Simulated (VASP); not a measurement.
# Al2Zn (P-3m1) in VASP: further runs

Al2Zn is run at these levels: PBEsol; tasks: single point.

Program: VASP 6.6.1. These are calculated values, not measurements. Logs are shortened: lines on timing, memory, paths and dates and some standing lists are left out, and cuts for length are marked.

**1. The cell of the first run**

Symmetry: P-3m1, No. 164, trigonal system. The conventional cell has a = 2.803 Å, b = 2.803 Å, c = 6.142 Å, α = 90.00°, β = 90.00°, γ = 120.00°. Within 3.4 Å of Al (site symmetry 3m) lie 3 Zn at 2.59 Å and 9 Al at 2.65 to 2.80 Å. Within 3.4 Å of Zn (site symmetry -3m) lie 6 Al at 2.59 Å and 6 Zn at 2.80 Å.

**2. Single point, PBEsol (volume 13.928 Å^3 an atom, c/a of the conventional cell 2.1915)**

INCAR reads:

```
SYSTEM = Al2Zn
ALGO = Fast
EDIFF = 1E-7
ENCUT = 520
GGA = PS
ISIF = 2
ISMEAR = 0
LASPH = .TRUE.
LCHARG = .FALSE.
LREAL = .FALSE.
LWAVE = .FALSE.
NBANDS = 16
NELM = 100
PREC = Accurate
SIGMA = 0.15
```

KPOINTS reads:

```
k-points
0
G
  18 18 6
  0 0 0
```

POSCAR reads:

```
Al2Zn
1.0
    2.8027173503      0.0000000000      0.0000000000
   -1.4013586752      2.4272244250      0.0000000000
    0.0000000000      0.0000000000      6.1421550732
Al Zn
2 1
Direct
    0.3333333333      0.6666666667      0.3290843613
    0.6666666667      0.3333333333      0.6709156387
    0.0000000000      0.0000000000      0.0000000000
```

Potentials or basis: VASP PAW PBE potentials, release 64 (Al, Zn).

Command:

```sh
$ cat potpaw_PBE.64/Al/POTCAR potpaw_PBE.64/Zn/POTCAR > POTCAR
$ mpirun -np 1 vasp_std > vasp.out
```

OUTCAR:

```text
SYSTEM = Al2Zn
   EDIFF = 1E-7
   ENCUT = 520
   GGA = PS
   ISIF = 2
   ISMEAR = 0
   LASPH = .TRUE.
   LREAL = .FALSE.
   NELM = 100
   PREC = Accurate

 ion  position               nearest neighbor table
   1  0.333  0.667  0.329-   3 2.59   3 2.59   3 2.59   2 2.65   2 2.65   2 2.65
   2  0.667  0.333  0.671-   3 2.59   3 2.59   3 2.59   1 2.65   1 2.65   1 2.65
   3  0.000  0.000  0.000-   1 2.59   2 2.59   2 2.59   1 2.59   2 2.59   1 2.59

  LATTYP: Found a hexagonal cell.
 ALAT       =     2.8027173503
 C/A-ratio  =     2.1915000000

  Lattice vectors:

 A1 = (   2.8027173503,   0.0000000000,   0.0000000000)
 A2 = (  -1.4013586752,   2.4272244250,   0.0000000000)
 A3 = (   0.0000000000,   0.0000000000,   6.1421550732)

Analysis of symmetry for initial positions (statically):
=====================================================================
 Subroutine PRICEL returns:
 Original cell was already a primitive cell.

 Routine SETGRP: Setting up the symmetry group for a
 hexagonal supercell.

 Subroutine GETGRP returns: Found 12 space group operations
 (whereof 12 operations were pure point group operations)
 out of a pool of 24 trial point group operations.

The static configuration has the point symmetry D_3d.

Analysis of symmetry for dynamics (positions and initial velocities):
=====================================================================
 Subroutine PRICEL returns:
 Original cell was already a primitive cell.

 Routine SETGRP: Setting up the symmetry group for a
 hexagonal supercell.

 Subroutine GETGRP returns: Found 12 space group operations
 (whereof 12 operations were pure point group operations)
 out of a pool of 24 trial point group operations.

The dynamic configuration has the point symmetry D_3d.

 Subroutine INISYM returns: Found 12 space group operations
 (whereof 12 operations are pure point group operations),
 and found     1 'primitive' translations

----------------------------------------------------------------------------------------

                                     Primitive cell

  volume of cell :      41.7840

  direct lattice vectors                    reciprocal lattice vectors
     2.802717350  0.000000000  0.000000000     0.356796592  0.205996609  0.000000000
    -1.401358675  2.427224425  0.000000000     0.000000000  0.411993217  0.000000000
     0.000000000  0.000000000  6.142155073     0.000000000  0.000000000  0.162809305

  length of vectors
     2.802717350  2.802717350  6.142155073     0.411993217  0.411993217  0.162809305

  position of ions in fractional coordinates (direct lattice)
     0.333333333  0.666666667  0.329084361
     0.666666667  0.333333333  0.670915639
     0.000000000  0.000000000  0.000000000

  ion indices of the primitive-cell ions
   primitive index   ion index
                 1           1
                 2           2
                 3           3

----------------------------------------------------------------------------------------

 KPOINTS: k-points

Automatic generation of k-mesh.
 Grid dimensions read from file:
 generate k-points for:   18   18    6

 Generating k-lattice:

  Cartesian coordinates                     Fractional coordinates (reciprocal lattice)
     0.019822033  0.011444256  0.000000000     0.055555556  0.000000000  0.000000000
     0.000000000  0.022888512  0.000000000     0.000000000  0.055555556  0.000000000
     0.000000000  0.000000000  0.027134884     0.000000000  0.000000000  0.166666667

  Length of vectors
     0.022888512  0.022888512  0.027134884

  Shift w.r.t. Gamma in fractional coordinates (k-lattice)
     0.000000000  0.000000000  0.000000000

 Subroutine IBZKPT returns following result:
 ===========================================

 Found    202 irreducible k-points:

 Following reciprocal coordinates:
            Coordinates               Weight
  0.000000  0.000000  0.000000      1.000000
  0.055556  0.000000  0.000000      6.000000
  0.111111  0.000000  0.000000      6.000000
  0.166667 -0.000000  0.000000      6.000000
  0.222222  0.000000  0.000000      6.000000
  0.277778  0.000000  0.000000      6.000000
[... 16 lines left out ...]
  0.333333  0.111111  0.000000     12.000000
  0.388889  0.111111  0.000000     12.000000
 [... further k-points ...]
   k-points           NKPTS =    202   k-points in BZ     NKDIM =    202   number of bands    NBANDS=     16
   number of dos      NEDOS =    301   number of ions     NIONS =      3
   total plane-waves  NPLWV =  27648
   dimension x,y,z NGX =    24 NGY =   24 NGZ =   48
   dimension x,y,z NGXF=    48 NGYF=   48 NGZF=   96
   ions per type =               2   1
   NGX,Y,Z   is equivalent  to a cutoff of  14.24, 14.24, 12.99 a.u.
   NGXF,Y,Z  is equivalent  to a cutoff of  28.47, 28.47, 25.98 a.u.
 SYSTEM =  Al2Zn
   PREC   = accura    normal or accurate (medium, high low for compatibility)
   ISTART =      0    job   : 0-new  1-cont  2-samecut
   ICHARG =      2    charge: 1-file 2-atom 10-const
   ISPIN  =      1    spin polarized calculation?
   LNONCOLLINEAR =      F non collinear calculations
   LSORBIT =      F    spin-orbit coupling
   LASPH  =      T    aspherical Exc in radial PAW
   ENCUT  =  520.0 eV  38.22 Ry    6.18 a.u.   5.21  5.21 11.42*2*pi/ulx,y,z
   NELM   =    100;   NELMIN=  2; NELMDL= -5     # of ELM steps
   EDIFF  = 0.1E-06   stopping-criterion for ELM
   LREAL  =      F    real-space projection
   EDIFFG = 0.1E-05   stopping-criterion for IOM
   NSW    =      0    number of steps for IOM
   IBRION =     -1    ionic relax: 0-MD 1-quasi-New 2-CG
   NFREE  =      0    steps in history (QN), initial steepest desc. (CG)
   ISIF   =      2    stress and relaxation
   ISYM   =      2    0-nonsym 1-usesym 2-fastsym
   POTIM  = 0.5000    time-step for ionic-motion
   TEBEG  =    0.0;   TEEND  =   0.0 temperature during run
   PSTRESS=    0.0 pullay stress
   NELECT =      18.0000    total number of electrons
   NUPDOWN=      -1.0000    fix difference up-down
   EMIN   =  10.00;   EMAX   =-10.00  energy-range for DOS
   EFERMI =   0.00;   METHOD = LEGACY
   ISMEAR =     0;   SIGMA  =   0.15  broadening in eV -4-tet -1-fermi 0-gaus
   EFERMI_NEDOS =   21; number of points for ismear=-14 and -15
   IALGO  =     68    algorithm
   IMIX   =      4    mixing-type and parameters
[... 39 lines left out ...]
  band No.  band energies     occupation
      1      -4.2127      2.00000
      2      -1.0229      2.00000
      3      -0.3256      2.00000
      4      -0.2001      2.00000
      5      -0.2001      2.00000
      6       0.0781      2.00000
[... 8 lines left out ...]
     15      21.9994      0.00000
     16      22.0193      0.00000

 k-point     2 :       0.0556    0.0000    0.0000
  band No.  band energies     occupation
      1      -4.1346      2.00000
      2      -0.9747      2.00000
      3      -0.3658      2.00000
      4      -0.2048      2.00000
      5      -0.1835      2.00000
      6       0.0746      2.00000
[... 8 lines left out ...]
     15      20.6158      0.00000
     16      21.1580      0.00000

 k-point     3 :       0.1111    0.0000    0.0000
  band No.  band energies     occupation
      1      -3.9014      2.00000
      2      -0.8449      2.00000
      3      -0.4361      2.00000
      4      -0.2253      2.00000
      5      -0.1355      2.00000
      6       0.0649      2.00000
[... 8 lines left out ...]
     15      19.5709      0.00000
     16      20.1772      0.00000

 k-point     4 :       0.1667   -0.0000    0.0000
  band No.  band energies     occupation
      1      -3.5162      2.00000
      2      -0.6843      2.00000
      3      -0.5020      2.00000
      4      -0.2454      2.00000
      5      -0.0625      2.00000
      6       0.0516      2.00000
[... 8 lines left out ...]
     15      18.3725      0.00000
     16      19.4385      0.00000

 k-point     5 :       0.2222    0.0000    0.0000
  band No.  band energies     occupation
      1      -2.9859      2.00000
      2      -0.6071      2.00000
      3      -0.5306      2.00000
      4      -0.2177      2.00000
      5       0.0052      2.00000
      6       0.0592      2.00000
[... 8 lines left out ...]
     15      17.6051      0.00000
     16      18.7910      0.00000

 k-point     6 :       0.2778    0.0000    0.0000
  band No.  band energies     occupation
      1      -2.3269      2.00000
      2      -0.6483      2.00000
      3      -0.5321      2.00000
      4      -0.1091      2.00000
      5      -0.0003      2.00000
      6       0.1473      2.00000
[... 8 lines left out ...]
     15      17.0126      0.00000
     16      18.2602      0.00000

 k-point     7 :       0.3333   -0.0000    0.0000
  band No.  band energies     occupation
      1      -1.5901      2.00000
      2      -0.6905      2.00000
      3      -0.5541      2.00000
      4      -0.0179      2.00000
      5       0.0620      2.00000
      6       0.2451      2.00000
[... 8 lines left out ...]
     15      16.6115      0.00000
     16      17.8479      0.00000

 k-point     8 :       0.3889    0.0000    0.0000
  band No.  band energies     occupation
      1      -0.9950      2.00000
      2      -0.6908      2.00000
      3      -0.5224      2.00000
      4      -0.0332      2.00000
      5       0.3278      2.00000
      6       0.4066      2.00000
[... 8 lines left out ...]
     15      16.4602      0.00000
     16      17.5561      0.00000

 k-point     9 :       0.4444    0.0000    0.0000
  band No.  band energies     occupation
      1      -0.8622      2.00000
      2      -0.6724      2.00000
      3      -0.3544      2.00000
      4      -0.0434      2.00000
      5       0.3829      2.00000
      6       1.1826      2.00000
[... 8 lines left out ...]
     15      16.5854      0.00000
     16      17.3780      0.00000
[... 172 lines left out ...]
 k-point    19 :       0.1111    0.1111    0.0000
  band No.  band energies     occupation
      1      -3.2871      2.00000
      2      -0.5937      2.00000
      3      -0.5308      2.00000
      4      -0.2876      2.00000
      5      -0.0122      2.00000
      6       0.0439      2.00000
[... 8 lines left out ...]
     15      17.4438      0.00000
     16      17.7378      0.00000

 k-point    20 :       0.1667    0.1111    0.0000
  band No.  band energies     occupation
      1      -2.7613      2.00000
      2      -0.5816      2.00000
      3      -0.4750      2.00000
      4      -0.3059      2.00000
      5      -0.0043      2.00000
      6       0.1114      2.00000
[... 8 lines left out ...]
     15      16.3097      0.00000
     16      16.7059      0.00000

 k-point    21 :       0.2222    0.1111    0.0000
  band No.  band energies     occupation
      1      -2.1102      2.00000
      2      -0.6271      2.00000
      3      -0.4659      2.00000
      4      -0.2242      2.00000
      5      -0.0308      2.00000
      6       0.2239      2.00000
[... 8 lines left out ...]
     15      15.6826      0.00000
     16      15.9663      0.00000

 k-point    22 :       0.2778    0.1111    0.0000
  band No.  band energies     occupation
      1      -1.3910      2.00000
      2      -0.6625      2.00000
      3      -0.4972      2.00000
      4      -0.0969      2.00000
      5      -0.0478      2.00000
      6       0.3692      2.00000
[... 8 lines left out ...]
     15      15.3146      0.00000
     16      15.4495      0.00000

 k-point    23 :       0.3333    0.1111    0.0000
  band No.  band energies     occupation
      1      -0.8494      2.00000
      2      -0.6538      2.00000
      3      -0.4730      2.00000
      4      -0.0898      2.00000
      5       0.0947      2.00000
      6       0.6743      2.00000
[... 8 lines left out ...]
     15      15.2709      0.00000
     16      15.7732      0.00000

 k-point    24 :       0.3889    0.1111    0.0000
  band No.  band energies     occupation
      1      -0.7740      2.00000
      2      -0.6187      2.00000
      3      -0.3227      2.00000
      4      -0.1048      2.00000
      5       0.2248      2.00000
      6       1.4363      2.00000
[... 8 lines left out ...]
     15      16.1825      0.00000
     16      16.6426      0.00000

 [... further k-points ...]
[... 5 lines left out ...]
  --------------------------------------------------------------------------------------
  -------------------------------------------------------------------------------------
  Total        2.8735122      2.8735122      4.8469423     -0.0000000      0.0000000      0.0000000
  in kB      110.1827528    110.1827528    185.8525044     -0.0000000      0.0000000      0.0000000
  external PRESSURE =     135.4060033 kB  Pullay stress =       0.0000000 kB

 VOLUME and BASIS-vectors are now :
 -----------------------------------------------------------------------------
  energy-cutoff  :      520.00
  volume of cell :       41.78
      direct lattice vectors                 reciprocal lattice vectors
     2.802717350  0.000000000  0.000000000     0.356796592  0.205996609  0.000000000
    -1.401358675  2.427224425  0.000000000     0.000000000  0.411993217  0.000000000
     0.000000000  0.000000000  6.142155073     0.000000000  0.000000000  0.162809305

 POSITION                                       TOTAL-FORCE (eV/Angst)
 -----------------------------------------------------------------------------------
     -0.00000      1.61815      2.02129        -0.000000      0.000000     -0.068283
      1.40136      0.80907      4.12087        -0.000000      0.000000      0.068283
      0.00000      0.00000      0.00000         0.000000      0.000000     -0.000000
 -----------------------------------------------------------------------------------
    total drift:                                0.000000      0.000000      0.000000

  FREE ENERGIE OF THE ION-ELECTRON SYSTEM (eV)
  ---------------------------------------------------
  free  energy   TOTEN  =        -9.4742578009 eV

  energy  without entropy=       -9.4625829535  energy(sigma->0) =       -9.46842038
```

Run time: 98 s. Hardware: 1 thread of Intel Xeon 6975P-C, shared host; peak memory 0.26 GiB.

Results:

- Free energy: -9.4743 eV
- Pressure: 13.5 GPa
- Largest force: 0.068 eV/Å
- Band gap on the k mesh: zero (band 9 reaches 11.46 eV, above the bottom of band 10 at 6.11 eV)

Forces in eV/Å, atoms in the order of the input:
```
Al   0.000  0.000 -0.068
Al   0.000  0.000  0.068
Zn   0.000  0.000  0.000
```

Caveat: the PAW data sets were made with another functional, which shifts forces and pressure a little.

**3. Single point, PBEsol (volume 13.928 Å^3 an atom, c/a of the conventional cell 2.7933)**

INCAR reads:

```
SYSTEM = Al2Zn
PREC = Accurate
ENCUT = 520
EDIFF = 1E-6
ISMEAR = 0
SIGMA = 0.15
LREAL = .FALSE.
LASPH = .TRUE.
NELM = 60
ALGO = Fast
ISIF = 2
LWAVE = .FALSE.
LCHARG = .FALSE.
GGA = PS
NBANDS = 16
```

KPOINTS reads:

```
regular mesh
0
G
  18 18 6
  0 0 0
```

POSCAR reads:

```
Al2Zn
1.0
    2.5849606315      0.0000000000      0.0000000000
   -1.2924803158      2.2386415747      0.0000000000
    0.0000000000      0.0000000000      7.2205705320
Al Zn
2 1
Direct
    0.3333333333      0.6666666667      0.3290843613
    0.6666666667      0.3333333333      0.6709156387
    0.0000000000      0.0000000000      0.0000000000
```

Potentials or basis: VASP PAW PBE potentials, release 64 (Al, Zn).

Command:

```sh
$ cat potpaw_PBE.64/Al/POTCAR potpaw_PBE.64/Zn/POTCAR > POTCAR
$ mpirun -np 1 vasp_std > vasp.out
```

Run time: 90 s. Hardware: 1 thread of Intel Xeon 6975P-C, shared host; peak memory 0.26 GiB.

It converged, with:

* Free energy: -9.3330 eV
* Pressure: 15.4 GPa
* Largest force: 0.063 eV/Å
* Band gap on the k mesh: zero (band 9 reaches 9.66 eV, above the bottom of band 10 at 6.69 eV)

Forces on the atoms (eV/Å):
```
Al   0.000  0.000  0.063
Al   0.000  0.000 -0.063
Zn   0.000  0.000  0.000
```

Stress tensor (GPa, compression positive):
```
21.51  0.00  0.00
 0.00 21.51  0.00
 0.00  0.00  3.14
```

Levels at points of the mesh, in eV from the Fermi level:
```
           k point  band 6  band 7  band 8  band 9  band 10  band 11  band 12  band 13
(0.00, 0.00, 0.00)   -7.93   -7.46   -7.46   -0.86    -0.14    12.33    12.55    14.21
(0.50, 0.00, 0.00)   -4.68   -4.56   -2.73   -1.76    -1.10    -0.34     5.65     6.03
(0.00, 0.00, 0.50)   -7.46   -7.46   -5.45   -5.14     5.04     6.02    14.39    14.39
(0.50, 0.00, 0.50)   -4.67   -4.04   -3.66   -2.79     1.46     1.51     2.15     2.67
```

Caveat: the PAW data sets were made with another functional, which shifts forces and pressure a little.

**4. Single point, PBEsol (volume 14.760 Å^3 an atom, c/a of the conventional cell 2.3286)**

INCAR reads:

```
PREC     = Accurate       # precision mode
ENCUT    = 520            # plane-wave cutoff, eV
EDIFF    = 1E-6           # SCF threshold, eV
ISMEAR   = 0              # smearing method
SIGMA    = 0.15           # smearing width, eV
LREAL    = False          # projectors in reciprocal space
LASPH    = True           # aspherical terms in the spheres
NELM     = 80             # most SCF steps
ALGO     = Fast           # electronic algorithm
ISIF     = 2              # what is computed and relaxed
LWAVE    = False          # write WAVECAR
LCHARG   = False          # write CHGCAR
GGA      = PS             # functional
NBANDS   = 16             # bands
```

KPOINTS reads:

```
Automatic mesh
0
Gamma
  18 18 6
```

POSCAR reads:

```
Al2Zn
1.0
    2.8002320959      0.0000000000      0.0000000000
   -1.4001160480      2.4250721316      0.0000000000
    0.0000000000      0.0000000000      6.5206204586
Al Zn
2 1
Direct
    0.3333333333      0.6666666667      0.3290843613
    0.6666666667      0.3333333333      0.6709156387
    0.0000000000      0.0000000000      0.0000000000
```

Command:

```sh
$ cat potpaw_PBE.64/Al/POTCAR potpaw_PBE.64/Zn/POTCAR > POTCAR
$ mpirun -np 1 vasp_std > vasp.out
```

It took 74 s on 1 thread of Intel Xeon 6975P-C, shared host; peak memory 0.27 GiB.

The run converged. Its results:

| Property | Result |
| --- | --- |
| Free energy | -9.6707 eV |
| Pressure | 5.3 GPa |
| Largest force | 0.006 eV/Å |
| Band gap on the k mesh | zero (band 9 reaches 10.11 eV, above the bottom of band 10 at 5.84 eV) |

Forces on the atoms (eV/Å):
```
Al   0.000  0.000  0.006
Al   0.000  0.000 -0.006
Zn   0.000  0.000  0.000
```

Stress tensor (GPa, compression positive):
```
4.71 0.00 0.00
0.00 4.71 0.00
0.00 0.00 6.61
```

Levels at points of the mesh, in eV from the Fermi level:
```csv
k point,band 5,band 6,band 7,band 8,band 9,band 10,band 11,band 12,band 13,band 14
"(0.00, 0.00, 0.00)",-7.83,-7.53,-7.53,-7.40,1.91,2.83,11.33,11.33,11.62,11.62
"(0.50, 0.00, 0.00)",-7.23,-5.30,-4.91,-2.65,-1.86,-1.28,-0.57,5.99,6.81,7.53
"(0.00, 0.00, 0.50)",-7.83,-7.53,-7.53,-4.18,-2.90,8.80,10.23,11.67,11.67,11.87
"(0.50, 0.00, 0.50)",-7.23,-4.89,-4.43,-4.13,-3.48,1.72,2.69,2.71,3.36,6.57
```

Caveat: the PAW data sets were made with another functional, which shifts forces and pressure a little.

**5. Summary**

```csv
cell,further INCAR settings,gap on the mesh (eV),pressure (GPa),largest force (eV/Å)
"a = 2.803, b = 2.803, c = 6.142 Å, angles 90.0, 90.0, 120.0°, 3 atoms",ALGO = Fast; EDIFF = 1e-07; NBANDS = 16,none,13.5,0.07
"a = 2.585, b = 2.585, c = 7.221 Å, angles 90.0, 90.0, 120.0°, 3 atoms",ALGO = Fast; EDIFF = 1e-06; NBANDS = 16,none,15.4,0.06
"a = 2.800, b = 2.800, c = 6.521 Å, angles 90.0, 90.0, 120.0°, 3 atoms",ALGO = Fast; EDIFF = 1e-06; NBANDS = 16,none,5.3,0.01
```

Alike in all rows: task single point; level PBEsol; potentials or basis VASP PAW PBE potentials, release 64 (Al, Zn); no spin polarisation; k mesh 18 × 18 × 6; cutoff (eV) 520; smearing gaussian 0.15 eV.

Caveats: the PAW data sets were made with another functional, which shifts forces and pressure a little.

Total energies depend on the potentials used, so only differences within one code and one set of settings carry meaning.
